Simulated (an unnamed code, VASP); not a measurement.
# Hg: VASP beside the unnamed code

One calculation is typed for both programs; each brings its own data sets and cutoff. How far apart do they land?

Program: the unnamed code. Level of theory: plane waves, with VASP 6.6.1 beside it; relaxation of cell and atoms at PBEsol. Results are calculated unless marked as measured.

The database entry behind the starting cell is an old determination (1930), so it need not match the best structure at ambient conditions.

## (1) The structure

It takes space group R-3m (No. 166, trigonal). Conventional cell: a = 3.569 Å, b = 3.569 Å, c = 6.576 Å, α = 90.00°, β = 90.00°, γ = 120.00°. Nearest to Hg lie 6 Hg at 3.01 Å.

Structure file:

```xyz
1
Lattice="1.7847 1.0304 2.1919 -1.7847 1.0304 2.1919 0.0000 -2.0608 2.1919" Properties=species:S:1:pos:R:3 pbc="T T T"
Hg    0.0000    0.0000    0.0000
```

## (2) VASP: relaxation of cell and atoms, PBEsol

The relaxed volume is the usual yardstick between codes: its relative difference is about their pressure difference at one cell divided by the bulk modulus.

Lines of VASP's logs that name or quote its potential files are left out.

The input, INCAR:

```
SYSTEM = Hg
PREC = Accurate
ENCUT = 520
EDIFF = 1E-07
NELM = 100
ISMEAR = 1
SIGMA = 0.15
LREAL = .FALSE.
ALGO = Normal
GGA = PS
NBANDS = 12
LORBIT = 11
LWAVE = .FALSE.
LCHARG = .FALSE.
KPAR = 4
IBRION = 2
NSW = 50
ISIF = 3
EDIFFG = -0.005
LASPH = .TRUE.
```

The input, POSCAR:

```
Hg
1.0
    1.7847382853      1.0304191294      2.1918825730
   -1.7847382853      1.0304191294      2.1918825730
    0.0000000000     -2.0608382589      2.1918825730
Hg
1
Direct
    0.0000000000      0.0000000000      0.0000000000
```

The input, KPOINTS:

```
Automatic mesh
0
Gamma
18 18 18
0 0 0
```

The projector-augmented-wave data sets are Hg (PBE family, release 64).

The run is started by

```console
$ mpirun -np 4 vasp_std
```

Numbers of over 12 decimals in the logs are rounded to 6 here.

What it wrote:

```text
[banner, memory and clock lines left out]
running    4 mpi-ranks, on    1 nodes
 distrk:  each k-point on    1 cores,    4 groups
 distr:  one band on    1 cores,    1 groups

 POSCAR found type information on POSCAR Hg
 POSCAR found :  1 types and       1 ions
|                                                                             |
|               ----> ADVICE to this user running VASP <----                  |
|                                                                             |
|     You enforced a specific xc type in the INCAR file but a different       |
|     [... a line on the potential file left out ...]
|     I HOPE YOU KNOW WHAT YOU ARE DOING!                                     |
|                                                                             |

 LDA part: xc-table for (Slater+PW92), standard interpolation
 POSCAR, INCAR and KPOINTS ok, starting setup
 FFT: planning ... GRIDC
 FFT: planning ... GRID_SOFT
 FFT: planning ... GRID
 WAVECAR not read
 entering main loop
       N       E                     dE             d eps       ncg     rms          rms(c)
DAV:   1     0.729214200794E+02    0.72921E+02   -0.66122E+03 14640   0.962E+02
DAV:   2     0.604160002874E+00   -0.72317E+02   -0.67999E+02 15184   0.227E+02
DAV:   3    -0.618956508206E+00   -0.12231E+01   -0.12223E+01 16712   0.330E+01
DAV:   4    -0.620126106724E+00   -0.11696E-02   -0.11696E-02 15380   0.106E+00
DAV:   5    -0.620127785164E+00   -0.16784E-05   -0.16786E-05 16568   0.384E-02    0.382E+00
DAV:   6    -0.565932196028E+00    0.54196E-01   -0.13228E-01 16400   0.414E+00    0.288E+00
DAV:   7    -0.561175323982E+00    0.47569E-02   -0.15121E-02 16592   0.120E+00    0.136E+00
DAV:   8    -0.560718499176E+00    0.45682E-03   -0.12735E-03 14988   0.478E-01    0.598E-02
DAV:   9    -0.560728005579E+00   -0.95064E-05   -0.30442E-06 16572   0.186E-02    0.129E-02
DAV:  10    -0.560734727670E+00   -0.67221E-05   -0.47294E-06 14860   0.235E-02    0.155E-03
DAV:  11    -0.560734716801E+00    0.10869E-07   -0.52770E-08 11196   0.217E-03
   1 F= -.56073472E+00 E0= -.56063115E+00  d E =-.560735E+00
 curvature:   0.00 expect dE= 0.000E+00 dE for cont linesearch  0.000E+00
 trial: gam= 0.00000 g(F)=  0.188E-62 g(S)=  0.442E-06 ort = 0.000E+00 (trialstep = 0.100E+01)
 search vector abs. value=  0.442E-06
 reached required accuracy - stopping structural energy minimisation
```

Hardware: 4 MPI ranks of Intel Xeon Platinum 8488C (Sapphire Rapids), shared host.

OUTCAR, selected parts (step 2):

```text
ion  position               nearest neighbor table
   1  0.000  0.000  0.000-

  LATTYP: Found a trigonal (rhomboedric) cell.
 ALAT       =     3.0085550590
 COS(alpha) =     0.2961774974

 Subroutine GETGRP returns: Found 12 space group operations
 (whereof 12 operations were pure point group operations)

The static configuration has the point symmetry D_3d.

 Found    580 irreducible k-points:

   k-points           NKPTS =    580   k-points in BZ     NKDIM =    580   number of bands    NBANDS=     12

   dimension x,y,z NGX =    24 NGY =   24 NGZ =   24
   dimension x,y,z NGXF=    48 NGYF=   48 NGZF=   48

   ENCUT  =  520.0 eV  38.22 Ry    6.18 a.u.   5.59  5.59  5.59*2*pi/ulx,y,z

   NELECT =      12.0000    total number of electrons

 k-points in reciprocal lattice and weights: Automatic mesh
   0.00000000  0.00000000  0.00000000       0.000
   0.05555556  0.00000000  0.00000000       0.001
   0.11111111  0.00000000  0.00000000       0.001
   0.16666667  0.00000000  0.00000000       0.001
   0.22222222  0.00000000  0.00000000       0.001
   0.27777778  0.00000000  0.00000000       0.001
   0.33333333  0.00000000  0.00000000       0.001
   0.38888889  0.00000000  0.00000000       0.001
   0.44444444  0.00000000  0.00000000       0.001
[...]
-0.44444444  0.50000000  0.44444444       0.001
   0.50000000  0.50000000  0.50000000       0.000

 average (electrostatic) potential at core
       1 -40.7341

 E-fermi :   2.4653

 k-point     1 :       0.0000    0.0000    0.0000
  band No.  band energies     occupation
    ...
      2      -5.3090      2.00000
      3      -5.3090      2.00000
      4      -3.8169      2.00000
      5      -3.7257      2.00000
      6      -3.7257      2.00000
      7      14.1803      0.00000
      8      14.4107      0.00000
      9      14.4107      0.00000
     10      18.6542      0.00000
     11      20.0376      0.00000
    ...

 k-point     2 :       0.0556    0.0000    0.0000
  band No.  band energies     occupation
    ...
      2      -5.3045      2.00000
      3      -5.2849      2.00000
      4      -3.8188      2.00000
      5      -3.7374      2.00000
      6      -3.7290      2.00000
      7      13.5809      0.00000
      8      14.2766      0.00000
      9      14.4594      0.00000
     10      19.0189      0.00000
     11      20.0150      0.00000
    ...

 k-point     3 :       0.1111    0.0000    0.0000
  band No.  band energies     occupation
    ...
      2      -5.2926      2.00000
      3      -5.2031      2.00000
      4      -3.8216      2.00000
      5      -3.7690      2.00000
      6      -3.7377      2.00000
      7      11.9862      0.00000
      8      14.3934      0.00000
      9      14.5919      0.00000
     10      19.3527      0.00000
     11      19.9552      0.00000
    ...

  Total       -0.0020128     -0.0020128     -0.0010278      0.0000000      0.0000000      0.0000000
  in kB       -0.1333410     -0.1333410     -0.0680835      0.0000000      0.0000000      0.0000000
  external PRESSURE =      -0.1115885 kB  Pullay stress =       0.0000000 kB

  energy-cutoff  :      520.00
  volume of cell :       24.19
      direct lattice vectors                 reciprocal lattice vectors
     1.784738285  1.030419129  2.191882573     0.280153121  0.161746480  0.152076273
    -1.784738285  1.030419129  2.191882573    -0.280153121  0.161746480  0.152076273
     0.000000000 -2.060838259  2.191882573     0.000000000 -0.323492959  0.152076273

 POSITION                                       TOTAL-FORCE (eV/Angst)
 -----------------------------------------------------------------------------------
      0.00000      0.00000      0.00000         0.000000      0.000000      0.000000
 -----------------------------------------------------------------------------------
    total drift:                                0.000000      0.000000      0.000000

  FREE ENERGIE OF THE ION-ELECTRON SYSTEM (eV)
  ---------------------------------------------------
  free  energy   TOTEN  =        -0.5607347168 eV

  energy  without entropy=       -0.5604240267  energy(sigma->0) =       -0.56063115

 reached required accuracy - stopping structural energy minimisation

 total charge
# of ion       s       p       d       tot
------------------------------------------
    1        0.878   0.263   9.315  10.456

[... 3 further parts left out ...]
```

CONTCAR:

```
Hg
   1.00000000000000
     1.7847382853000000    1.0304191294000000    2.1918825730000000
    -1.7847382853000000    1.0304191294000000    2.1918825730000000
     0.0000000000000000   -2.0608382589000001    2.1918825730000000
  Hg
     1
Direct
     0.0000000000000000    0.0000000000000000    0.0000000000000000
```

The PAW data sets were made with PBE, which is usual practice but a small mismatch for other functionals. The run keeps the 12 symmetry operations of its start, so it cannot find a distortion of lower symmetry.

## (3) the unnamed code: relaxation of cell and atoms, PBEsol

The unnamed code runs on its default PAW (the set named soft_2) files.

The same cell, functional, mesh and smearing now go to the unnamed code, which takes its cutoff from its data sets.

The input, input.yaml:

```yaml
crystal:
  lattice:
    - [1.7847382853, 1.0304191294, 2.191882573]
    - [-1.7847382853, 1.0304191294, 2.191882573]
    - [0.0, -2.0608382589, 2.191882573]
  atoms:
    - { symbol: Hg, position: [0.0, 0.0, 0.0] }
hamiltonian:
  xc: pbesol
  pseudopotentials: { kind: paw }
kpoints:
  mp_grid: { grid: [18, 18, 18] }
scf:
  occupations: { method: methfessel_paxton, width: 0.15 }
relax:
  f_tol: 0.01
  max_steps: 60
  cell: { stress_tol: 0.05 }
output:
  forces: true
  stress: true
```

The run is started by

```console
$ dft run input.yaml --threads 4 --pin off --max-ram 9216MiB --backend cpu --events-out ev --progress --plain --runs-dir out
```

What it wrote:

```text
Engine: dft, aarch64-unknown-linux-gnu
Pseudopotentials: kind: paw
Pseudopotential: Hg, paw, valence charge 20, recommended cutoff 420 eV (normal), Hg.paw
Functional definition: PBEsol
  exchange = pbesol_x
  correlation = pbesol_c
Crystal: 1 atoms, lattice volume = 24.186 Å³
Basis set: ecut = 420 eV, 445 PW (Γ), exchange–correlation on 48×48×48 points (8 copies of the dense FFT grid, shifted against one another)
Bands: 14, of which v1, the nominal top of the filled ones, is band 10 counted from 1 (9 counted from 0)
Symmetry: 12 space group operations
Space group: R-3m (ITA 166), of the structure as read, at distance tolerance 2.9e-5 Å
k-points: 580 of 5832
Non-local potential: Hg, projectors of the file, l = 0: 3, l = 1: 2, l = 2: 2, l = 3: 1
PAW form: soft (Blöchl's): semilocal exchange-correlation on the pseudo side does not see the compensation charge
PAW frozen core: Hg, regenerated for the run's functional, and the local potential with it (the file was generated under x = pbe(κ = 0.804, μ = 0.219515), c = pbe(β = 0.066725))
PAW one-centre angular grid: Hg, 590 points (default); XC on 64 Gauss nodes
Initial density: superposition of atomic densities (neutral atoms: chi_scale 0, normalization atom), corrected by the library's trained network
Initial wavefunctions: pseudopotential atomic-orbital guess
Functional: x = pbesol(κ = 0.804, μ = 0.123457), c = pbesol(β = 0.046)
SCF iter   1: F=—  HF=-13668.012326 eV  |F-HF|=—  |Δ(HF+E_count)|=         —  Δρ=3.45e-3  dr2=3.11e-3  ethr=1.77e-3  ⟨swp⟩=5.0  Hψ=40746  notcnv=0
preconditioner: auto → none  [metal: Δε(μ)=0.029 eV  Ē_g=14.830 eV  σ=0.150 eV  W_gap=0.16  n_scr=6 (ndim 8)  ℏωp=26.2 eV  f_vac=0.000  D(μ)=0.36/eV (n_scr^D=0)  sad-step TF]
SCF iter   2: F=—  HF=-13668.011899 eV  |F-HF|=—  |Δ(HF+E_count)|=   4.27e-4  S|Δr|=    0.00e0  Δρ=1.49e-3  dr2=5.78e-4  ethr=1.56e-5  ⟨swp⟩=2.5  Hψ=15948  notcnv=0
SCF iter   3: F=—  HF=-13668.011708 eV  |F-HF|=—  |Δ(HF+E_count)|=   1.91e-4  S|Δr|=    0.00e0  Δρ=2.52e-4  dr2=6.13e-6  ethr=2.89e-6  ⟨swp⟩=2.0  Hψ=11360  notcnv=0
SCF iter   4: F=—  HF=-13668.011711 eV  |F-HF|=—  |Δ(HF+E_count)|=   3.66e-6  S|Δr|=    0.00e0  Δρ=5.55e-5  dr2=5.81e-7  ethr=3.06e-8  ⟨swp⟩=2.3  Hψ=13610  notcnv=0
SCF iter   5: F=-13668.011711 eV  HF=-13668.011711 eV  |F-HF|=4.77e-9  |Δ(HF+E_count)|=   7.99e-8  S|Δr|=    0.00e0  Δρ=5.73e-6  dr2=7.05e-9  ethr=5.00e-10  ⟨swp⟩=4.0  Hψ=25577  notcnv=0
SCF 1 converged in 5 iterations: F = -13668.011711 eV  dr2 = 7.05e-9
  greatest PAW one-centre occupation: 1.000 electrons in one spin orbital (limit 2), on the Hg atom at site 0 (counted from 0), in its partial waves of l = 0
relax step   1: F+E_penalty+E_count = -13668.01171123 eV  Δ(F+E_penalty+E_count) = +0.000e0 eV  max|allowed force component| = 0.000e0 eV/Å  Δτ_max = 0.0000 Å  P = -0.408 GPa  Ω = 24.186 Å³  (5 SCF iters, dr2 threshold 1.00e-7 eV, accepted)
[... from here on, the SCF cycles and remarks between the steps are left out ...]
relax step   2: F+E_penalty+E_count = -13668.01209642 eV  Δ(F+E_penalty+E_count) = -3.852e-4 eV  max|allowed force component| = 0.000e0 eV/Å  Δτ_max = 0.0000 Å  P = -0.038 GPa  Ω = 23.973 Å³  energy of the carried Pulay correction = +5.114e-5 eV  (4 SCF iters, dr2 threshold 1.00e-7 eV, accepted)
relax step   3: F+E_penalty+E_count = -13668.01211130 eV  Δ(F+E_penalty+E_count) = -1.488e-5 eV  max|allowed force component| = 0.000e0 eV/Å  Δτ_max = 0.0000 Å  P = +0.011 GPa  Ω = 23.952 Å³  energy of the carried Pulay correction = +5.626e-5 eV  (3 SCF iters, dr2 threshold 2.17e-8 eV, accepted)
relax step   4: F+E_penalty+E_count = -13668.01212099 eV  Δ(F+E_penalty+E_count) = -9.687e-6 eV  max|allowed force component| = 0.000e0 eV/Å  Δτ_max = 0.0000 Å  P = +0.035 GPa  Ω = 23.949 Å³  energy of the carried Pulay correction = +5.663e-5 eV  (5 SCF iters, accepted)
relax step   5: F+E_penalty+E_count = -13668.01213779 eV  Δ(F+E_penalty+E_count) = -1.680e-5 eV  max|allowed force component| = 0.000e0 eV/Å  Δτ_max = 0.0000 Å  P = +0.065 GPa  Ω = 23.975 Å³  energy of the carried Pulay correction = +4.989e-5 eV  (6 SCF iters, accepted)
relax step   6: F+E_penalty+E_count = -13668.01213716 eV  Δ(F+E_penalty+E_count) = +6.264e-7 eV  max|allowed force component| = 0.000e0 eV/Å  Δτ_max = 0.0000 Å  P = +0.040 GPa  Ω = 24.006 Å³  energy of the carried Pulay correction = +4.199e-5 eV  (4 SCF iters, dr2 threshold 1.11e-8 eV, accepted)
relax step   7: F+E_penalty+E_count = -13668.01213499 eV  Δ(F+E_penalty+E_count) = +2.169e-6 eV  max|allowed force component| = 0.000e0 eV/Å  Δτ_max = 0.0000 Å  P = +0.000 GPa  Ω = 24.027 Å³  energy of the carried Pulay correction = +3.681e-5 eV  (4 SCF iters, dr2 threshold 6.88e-9 eV, accepted)
relax step   8: F+E_penalty+E_count = -13668.01209554 eV  Δ(F+E_penalty+E_count) = +3.945e-5 eV  max|allowed force component| = 0.000e0 eV/Å  Δτ_max = 0.0000 Å  P = +0.001 GPa  Ω = 24.027 Å³  stress off target by 2.59e-3 GPa  SCF on the basis re-selected at this cell (its energy is not comparable with the rows above)  (5 SCF iters)
basis re-selected at this cell: Δ(F+E_penalty+E_count) = +3.945e-5 eV, ΔP = +0.001 GPa vs the last step (what re-selecting the basis moved, of the pressure what is left beyond the Pulay correction that the steps carried, after the strain that the cell walked since its last selection, with what the two solves' SCF thresholds leave and, on support functions, any second-order correction that the steps lacked; it is no measure of the basis error at this ecutwfc). This SCF's stress stands 2.59e-3 GPa from its target on what of the cell is left free (relax.cell.stress_tol is 5.00e-2 GPa) and its largest allowed force component is 0.00e0 eV/Å (relax.f_tol is 1.00e-2 eV/Å): [rest of the remark cut]
SCF converged after 5 iterations
Stability not checked: this state was not tested for a lower state beside it, because cold or Methfessel-Paxton smearing, or corrected tetrahedra, fill the levels in a way that the test cannot read (fill_not_monotonic; see scf.lower_state_search)
Free energy (F): -13668.012096 eV
Harris-Foulkes:  -13668.012096 eV  (|F-HF|=0.00e0)
Internal energy: -13668.011727 eV  (E = F + TS)
E sigma→0 (E₀):  -13668.012003 eV
Entropy (-TS):   -0.000369 eV (-0.369 meV/atom)
Fermi energy:    14.399543 eV
--- Per-component energies (eV) ---
  E_band       = -397.884670
  E_kinetic    = 604.369262
  E_local      = -2566.124910  (includes V_loc(G=0)·N_el)
  E_nonlocal   = 75.928946
  E_hartree    = 1097.165030
  E_xc         = -219.171065
  E_vxc        = -261.979663  (∫ρ·V_xc dr)
  E_paw        = -9800.808698  (= ΣΔE_a)
  E_vpaw       = -444.409249  (= ΣTr[D̂ρ^β])
  E_aug_tail   = 0.000889  (compensation charges beyond the density's cutoff)
  E_ewald      = -2859.699833
  E_core_change = 0.328651  (= ΣΔE_core)
  E_smearing   = -0.000369  (= −TS)
  E_closure    = -0.000000  (closes the sum)
  Σ components = -13668.012096   (vs F -13668.012096, Δ=0.00e0)
--- Forces (eV/Å), atoms counted from 1 ---
  atom   1  Hg     0.00000000     0.00000000     0.00000000
  max |Σ_I F_I| component: 6.57e-32 eV/Å
--- Stress (GPa, compression-positive) ---
       -0.000052      -0.000000       0.000000
       -0.000000      -0.000052      -0.000000
        0.000000      -0.000000       0.002593
  P = ⅓ Tr σ = 0.0008 GPa (0.008 kbar)
--- Relaxed structure (7 steps of the walk, 7 accepted, 1 SCFs on fresh bases) ---
  F+E_penalty+E_count = -13668.01209554 eV   max|allowed force component| = 0.000e0 eV/Å   (the final SCF, on the basis selected at the relaxed cell)
  cell:  # Å, volume = 24.0275 Å³
    - [1.789719, 1.033295, 2.165449]
    - [-1.789719, 1.033295, 2.165449]
    - [0, -2.066590, 2.165449]
  atoms:
    - { symbol: Hg, position: [0.0, 0.0, 0.0] }
```

The job ended after 16 s (4 threads of Arm Neoverse V1, shared host; peak memory 0.48 GiB; 59 s of CPU time).

## (4) Comparison

Known differences besides the PAW data sets themselves: both relaxations stop at a tolerance, which leaves soft axes loose, and VASP keeps its plane-wave basis; the data sets hold 20 valence electrons in the unnamed code (default PAW (the set named soft_2) files) and 12 in VASP; the cutoff is 420 eV in the unnamed code and 520 eV in VASP; the unnamed code makes its cores anew for this functional, VASP keeps those of its PBE data sets; the unnamed code adds a Pulay correction to the stress that steers its cell, VASP none. Total energies have different zeros and are not compared.

Compared:

| quantity | unnamed code | VASP | difference |
| --- | --- | --- | --- |
| volume (Å³) | 24.03 | 24.19 | -0.65 % |
| edge a after relaxation, in the typed setting (Å) | 2.993 | 3.009 | -0.51 % |

The walks stopped with 0.00 GPa left in the unnamed code and -0.01 GPa in VASP; each walk ends within a tolerance, so the volume difference is uncertain by about these residues over the bulk modulus, most in soft cells.

## (5) Results

```json
{"difference in volume (relaxation of cell and atoms, PBEsol)": "-0.65 %"}
```

In words: The difference in volume is -0.65 % (relaxation of cell and atoms, PBEsol), within the 1.2 % picked in this series as the mark of a large difference, as far as the stopping tolerances let one tell. How closely two codes agree says nothing of how well the functional describes the real material.

[Lines on the potential files, build, host, timing and source positions are cut from VASP's logs without a mark.]

[Logs are printed without paths, hosts, clocks, repeated set-up lines and the standing remarks that a program may print on its own settings, such as how far it seeks lower states.]

[Hosts, paths, dates, database ids (printed as entryN), source tags and the programs' standing remarks are cut or masked in the printed files.]
